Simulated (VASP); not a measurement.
A run of VASP 6.6.1:

INCAR

```
PREC     = Accurate       # precision mode
ENCUT    = 520            # plane-wave cutoff, eV
EDIFF    = 1E-6           # SCF threshold, eV
ISMEAR   = -1             # smearing method
SIGMA    = 0.1            # smearing width, eV
LREAL    = False          # projectors in reciprocal space
LASPH    = True           # aspherical terms in the spheres
NELM     = 60             # most SCF steps
ALGO     = Normal         # electronic algorithm
ISIF     = 2              # what is computed and relaxed
LWAVE    = False          # write WAVECAR
LCHARG   = True           # write CHGCAR
GGA      = PS             # functional
LELF     = True           # ELF
LVHAR    = True         
NBANDS   = 12             # bands
```

File KPOINTS:

```
Automatic mesh
0
Gamma
  5 5 5
```

The input POSCAR:

```
LiMg3
1.0
    4.4110690000      0.0000000000      0.0000000000
    0.0000000000      4.4110690000      0.0000000000
    0.0000000000      0.0000000000      4.4110690000
Li Mg
1 3
Direct
    0.0000000000      0.0000000000      0.0000000000
    0.5000000000      0.5000000000      0.0000000000
    0.5000000000      0.0000000000      0.5000000000
    0.0000000000      0.5000000000      0.5000000000
```

Potentials or basis: VASP PAW PBE potentials, release 64 (Li_sv, Mg).

Launch:

```bash
$ cat potpaw_PBE.64/Li_sv/POTCAR potpaw_PBE.64/Mg/POTCAR > POTCAR
$ mpirun -np 1 vasp_std > vasp.out
```

Hardware: 1 thread of Intel(R) Xeon(R) 6975P-C (Granite Rapids) (shared host).

Estimate the wall time of this run.

It took 5.7 s on 1 thread of Intel(R) Xeon(R) 6975P-C (Granite Rapids), on a shared host, peak memory 0.19 GiB. Counts: scf iterations 10, k points 10.
